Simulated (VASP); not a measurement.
# Tl4In12H4C in VASP: single point with PBE

Aim: the single point of Tl4In12H4C with PBE.

Program: VASP 6.6.1. These are calculated values, not measurements. Logs are shortened: lines on timing, memory, paths and dates and some standing lists are left out, and cuts for length are marked.

## (1) The cell of the first run

The cell holds a slab with vacuum, 21 atoms: a = 6.432 Å, b = 10.586 Å, c = 19.824 Å, α = 90.00°, β = 90.00°, γ = 90.00°.

## (2) Single point, PBE

Contents of INCAR:

```
PREC     = Accurate       # precision mode
ENCUT    = 520            # plane-wave cutoff, eV
EDIFF    = 1E-6           # SCF threshold, eV
ISMEAR   = -1             # smearing method
SIGMA    = 0.15           # smearing width, eV
LREAL    = Auto         
LASPH    = True           # aspherical terms in the spheres
NELM     = 100            # most SCF steps
ALGO     = Normal         # electronic algorithm
ISIF     = 2              # what is computed and relaxed
LWAVE    = False          # write WAVECAR
LCHARG   = True           # write CHGCAR
GGA      = PE             # functional
LELF     = True           # ELF
LVHAR    = True         
NBANDS   = 124            # bands
```

Contents of KPOINTS:

```
Automatic mesh
0
Gamma
  2 1 1
```

Contents of POSCAR:

```
Tl4In12H4C
1.0
    6.4321590000      0.0000000000      0.0000000000
    0.0000000000     10.5860240000      0.0000000000
    0.0000000000      0.0000000000     19.8241200000
Tl In C H
4 12 1 4
Direct
    0.0000000000      0.0000000000      0.0504436010
   -0.0000310938      0.0000188928      0.2140120217
    0.5000031871      0.0000000000      0.0504436010
    0.5000342809      0.0000188928      0.2140120217
    0.2499938201      0.7378690999      0.1306691041
    0.0000000000      0.4999988664      0.0504436010
    0.2500093670      0.2621286330      0.1305631725
    0.2499627264      0.7365182622      0.2980207949
   -0.0000155469      0.4999421879      0.2158380801
    0.2500093670      0.2634700243      0.2982629242
    0.7499970072      0.7378407606      0.1303513094
    0.5000031871      0.4999988664      0.0504436010
    0.7499970072      0.2621191866      0.1307094590
    0.7500902885      0.7366127264      0.2965125312
    0.5000187340      0.4999516343      0.2158380801
    0.7499970072      0.2634416850      0.2981469039
    0.7395961449      0.7412225780      0.4129262737
    0.7285734075      0.6407410374      0.3985952466
    0.8895147026      0.7848366866      0.3998361592
    0.6027991534      0.7967769580      0.3978638144
    0.7366266910      0.7403629540      0.4687572513
```

Potentials or basis: VASP PAW PBE potentials, release 64 (Tl_d, In_d, C, H).

Run with:

```
cat potpaw_PBE.64/Tl_d/POTCAR potpaw_PBE.64/In_d/POTCAR potpaw_PBE.64/C/POTCAR potpaw_PBE.64/H/POTCAR > POTCAR
mpirun -np 1 vasp_std > vasp.out
```

OUTCAR:

```text
PREC = Accurate
   ENCUT = 520
   EDIFF = 1E-6
   ISMEAR = -1
   LREAL = Auto
   LASPH = True
   NELM = 100
   ISIF = 2
   GGA = PE

 ion  position               nearest neighbor table
   1  0.000  0.000  0.050-   3 3.22   3 3.22   2 3.24  11 3.58   7 3.58   5 3.58  13 3.58
   2  1.000  0.000  0.214-   4 3.22   4 3.22   1 3.24  13 3.61   5 3.61   7 3.61  14 3.61  11 3.61
                             8 3.62  16 3.63  10 3.63
   3  0.500  0.000  0.050-   1 3.22   1 3.22   4 3.24  11 3.58   7 3.58   5 3.58  13 3.58
   4  0.500  0.000  0.214-   2 3.22   2 3.22   3 3.24  13 3.61   5 3.61   7 3.61  14 3.61  11 3.61
                             8 3.63  16 3.63  10 3.63
   5  0.250  0.738  0.131-  11 3.22  11 3.22   8 3.32   6 3.38  12 3.38  15 3.43   9 3.43   1 3.58
                             3 3.58   2 3.61   4 3.61
   6  0.000  0.500  0.050-  12 3.22  12 3.22   9 3.28  11 3.38   7 3.38   5 3.38  13 3.39
   7  0.250  0.262  0.131-  13 3.22  13 3.22  10 3.32  12 3.38   6 3.38   9 3.43  15 3.43   3 3.58
                             1 3.58   4 3.61   2 3.61
   8  0.250  0.737  0.298-  14 3.22  14 3.22   5 3.32   9 3.39  15 3.39   2 3.62   4 3.63
   9  1.000  0.500  0.216-  15 3.22  15 3.22   6 3.28  14 3.38   8 3.39  16 3.39  10 3.39  13 3.43
                             5 3.43   7 3.43  11 3.44
  10  0.250  0.263  0.298-  16 3.22  16 3.22   7 3.32   9 3.39  15 3.39   4 3.63   2 3.63
  11  0.750  0.738  0.130-   5 3.22   5 3.22  14 3.29  12 3.38   6 3.38  15 3.43   9 3.44   3 3.58
                             1 3.58   4 3.61   2 3.61
  12  0.500  0.500  0.050-   6 3.22   6 3.22  15 3.28  11 3.38   7 3.38   5 3.38  13 3.39
  13  0.750  0.262  0.131-   7 3.22   7 3.22  16 3.32  12 3.39   6 3.39   9 3.43  15 3.43   3 3.58
                             1 3.58   4 3.61   2 3.61
  14  0.750  0.737  0.297-  18 2.27  19 2.29  17 2.31  20 2.31   8 3.22   8 3.22  11 3.29   9 3.38
                            15 3.38   2 3.61   4 3.61
  15  0.500  0.500  0.216-   9 3.22   9 3.22  12 3.28  14 3.38   8 3.39  16 3.39  10 3.39  13 3.43
                             5 3.43   7 3.43  11 3.43
  16  0.750  0.263  0.298-  10 3.22  10 3.22  13 3.32   9 3.39  15 3.39   4 3.63   2 3.63
  17  0.740  0.741  0.413-  20 1.10  19 1.10  18 1.10  21 1.11  14 2.31
  18  0.729  0.641  0.399-  17 1.10  14 2.27
  19  0.890  0.785  0.400-  17 1.10  14 2.29
  20  0.603  0.797  0.398-  17 1.10  14 2.31
  21  0.737  0.740  0.469-  17 1.11

  LATTYP: Found a simple orthorhombic cell.
 ALAT       =     6.4321590000
 B/A-ratio  =     1.6457963803
 C/A-ratio  =     3.0820320207

  Lattice vectors:

 A1 = (   6.4321590000,   0.0000000000,   0.0000000000)
 A2 = (   0.0000000000,  10.5860240000,   0.0000000000)
 A3 = (   0.0000000000,   0.0000000000,  19.8241200000)

Analysis of symmetry for initial positions (statically):
=====================================================================
 Subroutine PRICEL returns:
 Original cell was already a primitive cell.

 Routine SETGRP: Setting up the symmetry group for a
 simple orthorhombic supercell.

 Subroutine GETGRP returns: Found  1 space group operations
 (whereof  1 operations were pure point group operations)
 out of a pool of  8 trial point group operations.

The static configuration has the point symmetry C_1 .

Analysis of symmetry for dynamics (positions and initial velocities):
=====================================================================
 Subroutine PRICEL returns:
 Original cell was already a primitive cell.

 Routine SETGRP: Setting up the symmetry group for a
 simple orthorhombic supercell.

 Subroutine GETGRP returns: Found  1 space group operations
 (whereof  1 operations were pure point group operations)
 out of a pool of  8 trial point group operations.

The dynamic configuration has the point symmetry C_1 .

 Subroutine INISYM returns: Found  1 space group operations
 (whereof  1 operations are pure point group operations),
 and found     1 'primitive' translations

----------------------------------------------------------------------------------------

                                     Primitive cell

  volume of cell :    1349.8439

  direct lattice vectors                    reciprocal lattice vectors
     6.432159000  0.000000000  0.000000000     0.155468794  0.000000000  0.000000000
     0.000000000 10.586024000  0.000000000     0.000000000  0.094464173  0.000000000
     0.000000000  0.000000000 19.824120000     0.000000000  0.000000000  0.050443601

  length of vectors
     6.432159000 10.586024000 19.824120000     0.155468794  0.094464173  0.050443601

  position of ions in fractional coordinates (direct lattice)
     0.000000000  0.000000000  0.050443601
     0.999968906  0.000018893  0.214012022
     0.500003187  0.000000000  0.050443601
     0.500034281  0.000018893  0.214012022
     0.249993820  0.737869100  0.130669104
     0.000000000  0.499998866  0.050443601
[... 13 lines left out ...]
     0.602799153  0.796776958  0.397863814
     0.736626691  0.740362954  0.468757251

  ion indices of the primitive-cell ions
   primitive index   ion index
                 1           1
                 2           2
                 3           3
                 4           4
                 5           5
                 6           6
[... 13 lines left out ...]
                20          20
                21          21

----------------------------------------------------------------------------------------

 KPOINTS: Automatic mesh

Automatic generation of k-mesh.
 Grid dimensions read from file:
 generate k-points for:    2    1    1

 Generating k-lattice:

  Cartesian coordinates                     Fractional coordinates (reciprocal lattice)
     0.077734397  0.000000000  0.000000000     0.500000000  0.000000000  0.000000000
     0.000000000  0.094464173  0.000000000     0.000000000  1.000000000  0.000000000
     0.000000000  0.000000000  0.050443601     0.000000000  0.000000000  1.000000000

  Length of vectors
     0.077734397  0.094464173  0.050443601

  Shift w.r.t. Gamma in fractional coordinates (k-lattice)
     0.000000000  0.000000000  0.000000000

 Subroutine IBZKPT returns following result:
 ===========================================

 Found      2 irreducible k-points:

 Following reciprocal coordinates:
            Coordinates               Weight
  0.000000  0.000000  0.000000      1.000000
  0.500000  0.000000  0.000000      1.000000
   k-points           NKPTS =      2   k-points in BZ     NKDIM =      2   number of bands    NBANDS=    124
   number of dos      NEDOS =    301   number of ions     NIONS =     21
   total plane-waves  NPLWV = 576000
   dimension x,y,z NGX =    48 NGY =   80 NGZ =  150
   dimension x,y,z NGXF=    96 NGYF=  160 NGZF=  300
   ions per type =               4  12   1   4
   NGX,Y,Z   is equivalent  to a cutoff of  12.41, 12.56, 12.58 a.u.
   NGXF,Y,Z  is equivalent  to a cutoff of  24.81, 25.13, 25.16 a.u.
 SYSTEM =  unknown system
   PREC   = accura    normal or accurate (medium, high low for compatibility)
   ISTART =      0    job   : 0-new  1-cont  2-samecut
   ICHARG =      2    charge: 1-file 2-atom 10-const
   ISPIN  =      1    spin polarized calculation?
   LNONCOLLINEAR =      F non collinear calculations
   LSORBIT =      F    spin-orbit coupling
   LASPH  =      T    aspherical Exc in radial PAW
   ENCUT  =  520.0 eV  38.22 Ry    6.18 a.u.  11.96 19.68 36.86*2*pi/ulx,y,z
   NELM   =    100;   NELMIN=  2; NELMDL= -5     # of ELM steps
   EDIFF  = 0.1E-05   stopping-criterion for ELM
   LREAL  =      T    real-space projection
   EDIFFG = 0.1E-04   stopping-criterion for IOM
   NSW    =      0    number of steps for IOM
   IBRION =     -1    ionic relax: 0-MD 1-quasi-New 2-CG
   NFREE  =      0    steps in history (QN), initial steepest desc. (CG)
   ISIF   =      2    stress and relaxation
   ISYM   =      2    0-nonsym 1-usesym 2-fastsym
   POTIM  = 0.5000    time-step for ionic-motion
   TEBEG  =    0.0;   TEEND  =   0.0 temperature during run
   PSTRESS=    0.0 pullay stress
   NELECT =     216.0000    total number of electrons
   NUPDOWN=      -1.0000    fix difference up-down
   EMIN   =  10.00;   EMAX   =-10.00  energy-range for DOS
   EFERMI =   0.00;   METHOD = LEGACY
   ISMEAR =    -1;   SIGMA  =   0.15  broadening in eV -4-tet -1-fermi 0-gaus
   EFERMI_NEDOS =   21; number of points for ismear=-14 and -15
   IALGO  =     38    algorithm
   IMIX   =      4    mixing-type and parameters
     AMIX     =   0.40;   BMIX     =  1.00
     AMIX_MAG =   1.60;   BMIX_MAG =  1.00
  volume/ion in A,a.u.               =      64.28       433.77
  Fermi-wavevector in a.u.,A,eV,Ry     =   0.888788  1.679566 10.747844  0.789944
  Thomas-Fermi vector in A             =   2.010264
   LORBIT       =      0    0 simple, 1 ext, 2 COOP (PROOUT), +10 PAW based schemes
   GGA     = PE    functional components
   LHFCALC =     F    Hartree Fock is set to
   AEXX    =    0.0000 exact exchange contribution
   IVDW    =     0    specifies the selected vdW correction
   LEPSILON=     F    determine dielectric tensor
   LRPA    =     F    only Hartree local field effects (RPA)
 non-spin polarized calculation
  energy-cutoff  :      520.00
  volume of cell :     1349.84
 maximum number of plane-waves:     36328
 NGX is ok and might be reduce to    48
   NGX = 23   NGY = 39   NGZ = 73

 number of electron     216.0000105 magnetization

 Free energy of the ion-electron system (eV)
  ---------------------------------------------------
  ext. energy  EPLUGINS =         0.00000000
  ---------------------------------------------------
  free energy    TOTEN  =       -60.41379345 eV

  energy without entropy =      -59.87673920  energy(sigma->0) =      -60.14526632

 E-fermi :   0.0479     XC(G=0):  -4.3797

 val. band max:        0.0211719244   @ k =   0.0000   0.0000   0.0000
 cond. band min:       0.0918948866   @ k =   0.0000   0.0000   0.0000
 fundamental gap:      0.0707229622
 Fermi energy:         0.0479028403

 k-point     1 :       0.0000    0.0000    0.0000
  band No.  band energies     occupation
      1     -15.7999      2.00000
      2     -14.8253      2.00000
      3     -14.8100      2.00000
      4     -14.7790      2.00000
      5     -14.7679      2.00000
      6     -14.7402      2.00000
[... 112 lines left out ...]
    119       2.2117      0.00000
    120       2.2131      0.00000

 k-point     2 :       0.5000    0.0000    0.0000
  band No.  band energies     occupation
      1     -15.8001      2.00000
      2     -14.8053      2.00000
      3     -14.7585      2.00000
      4     -14.6665      2.00000
      5     -14.6640      2.00000
      6     -14.6510      2.00000
[... 112 lines left out ...]
    119       2.4787      0.00000
    120       2.4976      0.00000
 [bands above 120 left out]

------------------------ aborting loop because EDIFF is reached ----------------------------------------

  FORCE on cell =-STRESS in cart. coord.  units (eV):
  Direction    XX          YY          ZZ          XY          YZ          ZX
  --------------------------------------------------------------------------------------
  -------------------------------------------------------------------------------------
  Total      -12.8474344     -5.4688331     13.1871767     -0.0036968      0.0750500     -0.1232361
  in kB      -15.2490724     -6.4911506     15.6523245     -0.0043878      0.0890795     -0.1462733
  external PRESSURE =      -2.0292995 kB  Pullay stress =       0.0000000 kB

 VOLUME and BASIS-vectors are now :
 -----------------------------------------------------------------------------
  energy-cutoff  :      520.00
  volume of cell :     1349.84
      direct lattice vectors                 reciprocal lattice vectors
     6.432159000  0.000000000  0.000000000     0.155468794  0.000000000  0.000000000
     0.000000000 10.586024000  0.000000000     0.000000000  0.094464173  0.000000000
     0.000000000  0.000000000 19.824120000     0.000000000  0.000000000  0.050443601

 POSITION                                       TOTAL-FORCE (eV/Angst)
 -----------------------------------------------------------------------------------
      0.00000      0.00000      1.00000        -0.032491     -0.020195     -0.411837
      6.43196      0.00020      4.24260        -0.015456      0.003460      0.166762
      3.21610      0.00000      1.00000         0.030390     -0.021774     -0.411680
      3.21630      0.00020      4.24260         0.014415      0.001355      0.161543
      1.60800      7.81110      2.59040        -0.000287      0.057549      0.040077
      0.00000      5.29300      1.00000        -0.034172      0.027028     -0.230373
[... 13 lines left out ...]
      3.87730      8.43470      7.88730         0.081764     -0.052625      0.210702
      4.73810      7.83750      9.29270        -0.014450     -0.004465      0.123201
 -----------------------------------------------------------------------------------
    total drift:                                0.008828      0.014713     -0.027934

  FREE ENERGIE OF THE ION-ELECTRON SYSTEM (eV)
  ---------------------------------------------------
  free  energy   TOTEN  =       -60.4137934460 eV

  energy  without entropy=      -59.8767391981  energy(sigma->0) =      -60.14526632
```

Run time: 10 min. Hardware: 1 thread of Intel Xeon Platinum 8488C (Sapphire Rapids), shared host; peak memory 1.2 GiB.

What came out:

| Property | Result |
| --- | --- |
| Free energy | -60.4138 eV |
| Largest force | 2.964 eV/Å |
| Band gap on the k mesh | zero (bands 108 and 109 overlap by 0.99 eV) |

Forces on the atoms (eV/Å):
```
Tl  -0.032 -0.020 -0.412
Tl  -0.015  0.003  0.167
Tl   0.030 -0.022 -0.412
Tl   0.014  0.001  0.162
In   0.000  0.058  0.040
In  -0.034  0.027 -0.230
In   0.002 -0.058  0.000
In  -0.023  0.017 -0.121
In  -0.004 -0.022  0.147
In   0.002 -0.041  0.182
In  -0.002  0.055 -0.203
In   0.031  0.028 -0.231
In   0.001 -0.064  0.126
In   0.084  0.071 -2.962
In   0.002 -0.019  0.144
In  -0.001 -0.050  0.067
C   -0.039  0.033  2.789
H    0.005  0.105  0.201
H   -0.088 -0.045  0.211
H    0.082 -0.053  0.211
H   -0.014 -0.004  0.123
```

Caveat: the k points lie up to 0.59 Å⁻¹ apart, too coarse for converged energies and pressures of a metal; there is no dipole correction, which matters where the two faces differ; spin-orbit coupling is left out, which moves the levels of the heavy elements.

The gap in the log of VASP goes by the Fermi energy; the results here count the filled bands.